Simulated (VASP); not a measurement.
# Si (Fmm2) in VASP: single point with LDA

Aim: the single point of Si with LDA.

Program: VASP 6.6.1. These are calculated values, not measurements. Logs are shortened: lines on timing, memory, paths and dates and some standing lists are left out, and cuts for length are marked.

## (1) The cell of the first run

The structure is orthorhombic, space group Fmm2 (No. 42). The conventional cell has a = 3.802 Å, b = 25.156 Å, c = 6.585 Å, α = 90.00°, β = 90.00°, γ = 90.00°. Within 3.1 Å of Si (site symmetry m) lie 5 Si at 2.33 to 3.02 Å. Si (site symmetry m) has 4 Si at 2.33 to 2.35 Å within 3.1 Å. Within 3.1 Å of Si (site symmetry m) lie 4 Si at 2.33 to 2.35 Å. Within 3.1 Å of Si (site symmetry m) lie 4 Si at 2.33 to 2.35 Å.

## (2) Single point, LDA

Input file INCAR:

```
SYSTEM = Si
PREC     = Accurate       ! precision mode
ENCUT    = 520            ! plane-wave cutoff, eV
EDIFF    = 1E-6           ! SCF threshold, eV
ISMEAR   = 0              ! smearing method
SIGMA    = 0.03           ! smearing width, eV
LREAL    = .FALSE.        ! projectors in reciprocal space
LASPH    = .TRUE.         ! aspherical terms in the spheres
NELM     = 100            ! most SCF steps
ALGO     = Normal         ! electronic algorithm
ISIF     = 2              ! what is computed and relaxed
LWAVE    = .FALSE.        ! write WAVECAR
LCHARG   = .FALSE.        ! write CHGCAR
GGA      = CA             ! functional
ISYM     = 0            
NBANDS   = 26             ! bands
```

Input file KPOINTS:

```
Automatic mesh
0
G
  10 10 3
  0 0 0
```

Input file POSCAR:

```
Si
1.0
   -3.8019754850      0.0000000000      0.0000000000
   -1.9009877425     -3.2926073546      0.0000000000
   -2.8514816138     -1.6463036773     12.5782403681
Si
8
Direct
   -0.1199249896     -0.1199249896      0.9065166459
    0.1300750104      0.1300750104      0.4065166459
    0.5884083437      0.5884083437      0.1565166459
    0.3384083437      0.3384083437      0.6565166459
    0.2865916563      0.2865916563      0.0934833541
    0.0365916563      0.0365916563      0.5934833541
    0.4949249896      0.4949249896      0.3434833541
    0.2449249896      0.2449249896      0.8434833541
```

Potentials or basis: VASP PAW LDA potentials, release 64 (Si).

Launch:

```bash
cat potpaw_LDA.64/Si/POTCAR > POTCAR
mpirun -np 1 vasp_std > vasp.out
```

OUTCAR:

```text
SYSTEM = Si
   PREC = Accurate
   ENCUT = 520
   EDIFF = 1E-6
   ISMEAR = 0
   LREAL = .FALSE.
   LASPH = .TRUE.
   NELM = 100
   ISIF = 2
   GGA = CA
   ISYM = 0

 ion  position               nearest neighbor table
   1  0.880  0.880  0.907-   8 2.33   8 2.33   8 2.33   5 3.02   5 3.02
   2  0.130  0.130  0.407-   7 2.33   7 2.33   7 2.33   6 2.35
   3  0.588  0.588  0.157-   5 2.33   5 2.33   5 2.33   7 2.35
   4  0.338  0.338  0.657-   6 2.33   6 2.33   6 2.33   8 2.35
   5  0.287  0.287  0.093-   3 2.33   3 2.33   3 2.33   1 3.02   1 3.02
   6  0.037  0.037  0.593-   4 2.33   4 2.33   4 2.33   2 2.35
   7  0.495  0.495  0.343-   2 2.33   2 2.33   2 2.33   3 2.35
   8  0.245  0.245  0.843-   1 2.33   1 2.33   1 2.33   4 2.35

IMPORTANT INFORMATION: All symmetrisations will be switched off!
NOSYMM: (Re-)initialisation of all symmetry stuff for point group C_1.

----------------------------------------------------------------------------------------

                                     Primitive cell

  volume of cell :     157.4596

  direct lattice vectors                    reciprocal lattice vectors
    -3.801975485  0.000000000  0.000000000    -0.263021159  0.151855337 -0.039751188
    -1.900987742 -3.292607355  0.000000000     0.000000000 -0.303710674 -0.039751188
    -2.851481614 -1.646303677 12.578240368     0.000000000  0.000000000  0.079502376

  length of vectors
     3.801975485  3.801975485 13.002053451     0.306301046  0.306301046  0.079502376

  position of ions in fractional coordinates (direct lattice)
     0.880075010  0.880075010  0.906516646
     0.130075010  0.130075010  0.406516646
     0.588408344  0.588408344  0.156516646
     0.338408344  0.338408344  0.656516646
     0.286591656  0.286591656  0.093483354
     0.036591656  0.036591656  0.593483354
     0.494924990  0.494924990  0.343483354
     0.244924990  0.244924990  0.843483354

  ion indices of the primitive-cell ions
   primitive index   ion index
                 1           1
                 2           2
                 3           3
                 4           4
                 5           5
                 6           6
                 7           7
                 8           8

----------------------------------------------------------------------------------------

 KPOINTS: Automatic mesh

Automatic generation of k-mesh.
 Grid dimensions read from file:
 generate k-points for:   10   10    3
[... 85 lines left out ...]
   NELM   =    100;   NELMIN=  2; NELMDL= -5     # of ELM steps
   EDIFF  = 0.1E-05   stopping-criterion for ELM
   LREAL  =      F    real-space projection
   EDIFFG = 0.1E-04   stopping-criterion for IOM
   NSW    =      0    number of steps for IOM
   IBRION =     -1    ionic relax: 0-MD 1-quasi-New 2-CG
   NFREE  =      0    steps in history (QN), initial steepest desc. (CG)
   ISIF   =      2    stress and relaxation
   ISYM   =      0    0-nonsym 1-usesym 2-fastsym
   POTIM  = 0.5000    time-step for ionic-motion
   TEBEG  =    0.0;   TEEND  =   0.0 temperature during run
   PSTRESS=    0.0 pullay stress
   NELECT =      32.0000    total number of electrons
   NUPDOWN=      -1.0000    fix difference up-down
   EMIN   =  10.00;   EMAX   =-10.00  energy-range for DOS
   EFERMI =   0.00;   METHOD = LEGACY
   ISMEAR =     0;   SIGMA  =   0.03  broadening in eV -4-tet -1-fermi 0-gaus
   EFERMI_NEDOS =   21; number of points for ismear=-14 and -15
   IALGO  =     38    algorithm
   IMIX   =      4    mixing-type and parameters
     AMIX     =   0.40;   BMIX     =  1.00
     AMIX_MAG =   1.60;   BMIX_MAG =  1.00
  volume/ion in A,a.u.               =      19.68       132.82
  Fermi-wavevector in a.u.,A,eV,Ry     =   0.962502  1.818866 12.604582  0.926411
  Thomas-Fermi vector in A             =   2.091967
   LORBIT       =      0    0 simple, 1 ext, 2 COOP (PROOUT), +10 PAW based schemes
   GGA     = CA    functional components
   LHFCALC =     F    Hartree Fock is set to
   AEXX    =    0.0000 exact exchange contribution
   IVDW    =     0    specifies the selected vdW correction
   LEPSILON=     F    determine dielectric tensor
   LRPA    =     F    only Hartree local field effects (RPA)
 non-spin polarized calculation
 Gauss-broadening in eV      SIGMA  =   0.03
  energy-cutoff  :      520.00
  volume of cell :      157.46
 maximum number of plane-waves:      4269
   NGX = 15   NGY = 15   NGZ = 49

 number of electron      32.0000001 magnetization

 Free energy of the ion-electron system (eV)
  ---------------------------------------------------
  ext. energy  EPLUGINS =         0.00000000
  ---------------------------------------------------
  free energy    TOTEN  =       -46.27137400 eV

  energy without entropy =      -46.26991535  energy(sigma->0) =      -46.27064467

 E-fermi :   5.8336     XC(G=0):  -9.7064

 val. band max:        5.8205322905   @ k =   0.2000  -0.3000   0.3333
 cond. band min:       5.8356858715   @ k =   0.0000   0.1000   0.3333
 fundamental gap:      0.0151535810
 Fermi energy:         5.8336241012

 k-point     1 :       0.0000    0.0000    0.0000
  band No.  band energies     occupation
      1      -6.1220      2.00000
      2      -5.3641      2.00000
      3      -5.2931      2.00000
      4      -3.8458      2.00000
      5      -0.9763      2.00000
      6       1.8473      2.00000
[... 685 lines left out ...]
     25      10.6290      0.00000
     26      10.9500      0.00000

 [... further k-points ...]
[... 5 lines left out ...]
  --------------------------------------------------------------------------------------
  -------------------------------------------------------------------------------------
  Total       -0.8224711     -2.2811245      0.4100681      1.2632309      0.0039960      0.0069213
  in kB       -8.3687792    -23.2108167      4.1725102     12.8535821      0.0406596      0.0704251
  external PRESSURE =      -9.1356952 kB  Pullay stress =       0.0000000 kB

 VOLUME and BASIS-vectors are now :
 -----------------------------------------------------------------------------
  energy-cutoff  :      520.00
  volume of cell :      157.46
      direct lattice vectors                 reciprocal lattice vectors
    -3.801975485  0.000000000  0.000000000    -0.263021159  0.151855337 -0.039751188
    -1.900987742 -3.292607355  0.000000000     0.000000000 -0.303710674 -0.039751188
    -2.851481614 -1.646303677 12.578240368     0.000000000  0.000000000  0.079502376

 POSITION                                       TOTAL-FORCE (eV/Angst)
 -----------------------------------------------------------------------------------
     -7.60395     -4.39014     11.40238        -0.147173     -0.084971      0.661263
     -1.90099     -1.09754      5.11326        -0.000723     -0.000417     -0.024461
     -3.80198     -2.19507      1.96870         0.050399      0.029098      0.038676
     -3.80198     -2.19507      8.25782         0.112758      0.065101     -0.146752
     -1.90099     -1.09754      1.17586        -0.151097     -0.087236     -0.663129
     -1.90099     -1.09754      7.46498        -0.010911     -0.006300      0.024587
     -3.80198     -2.19507      4.32042         0.101125      0.058385      0.148375
     -3.80198     -2.19507     10.60954         0.045622      0.026340     -0.038560
 -----------------------------------------------------------------------------------
    total drift:                               -0.000003     -0.000002      0.000000

  FREE ENERGIE OF THE ION-ELECTRON SYSTEM (eV)
  ---------------------------------------------------
  free  energy   TOTEN  =       -46.2713739964 eV

  energy  without entropy=      -46.2699153514  energy(sigma->0) =      -46.27064467
```

stdout:

```text
POSCAR found type information on POSCAR Si
 POSCAR found :  1 types and       8 ions
 scaLAPACK will be used
 LDA part: xc-table for (Slater(with rela. corr.)+CA(PZ))
 , standard interpolation
 -----------------------------------------------------------------------------
|                                                                             |
|           W    W    AA    RRRRR   N    N  II  N    N   GGGG   !!!           |
|           W    W   A  A   R    R  NN   N  II  NN   N  G    G  !!!           |
|           W    W  A    A  R    R  N N  N  II  N N  N  G       !!!           |
|           W WW W  AAAAAA  RRRRR   N  N N  II  N  N N  G  GGG   !            |
|           WW  WW  A    A  R   R   N   NN  II  N   NN  G    G                |
|           W    W  A    A  R    R  N    N  II  N    N   GGGG   !!!           |
|                                                                             |
|     Your reciprocal lattice and k-lattice belong to different lattice       |
|     classes:                                                                |
|                                                                             |
|        The reciprocal lattice is body-centered orthorhombic,                |
|        whereas your k-lattice is base-centered monoclinic.                  |
|                                                                             |
|     Results are often still useful ...                                      |
|                                                                             |
 -----------------------------------------------------------------------------

 POSCAR, INCAR and KPOINTS ok, starting setup
 FFT: planning ... GRIDC
 FFT: planning ... GRID_SOFT
 FFT: planning ... GRID
 WAVECAR not read
 entering main loop
```

Run time: 17 min. Hardware: 1 thread of AMD EPYC 7R13, shared host; peak memory 0.47 GiB.

Results:

| Quantity | Value |
| --- | --- |
| Free energy | -46.2714 eV |
| Pressure | -0.9 GPa |
| Largest force | 0.686 eV/Å |
| Band gap on the k mesh | zero (band 16 reaches 6.29 eV, above the bottom of band 17 at 5.56 eV) |

Forces on the atoms (eV/Å):
```
Si  -0.147 -0.085  0.661
Si  -0.001  0.000 -0.024
Si   0.050  0.029  0.039
Si   0.113  0.065 -0.147
Si  -0.151 -0.087 -0.663
Si  -0.011 -0.006  0.025
Si   0.101  0.058  0.148
Si   0.046  0.026 -0.039
```
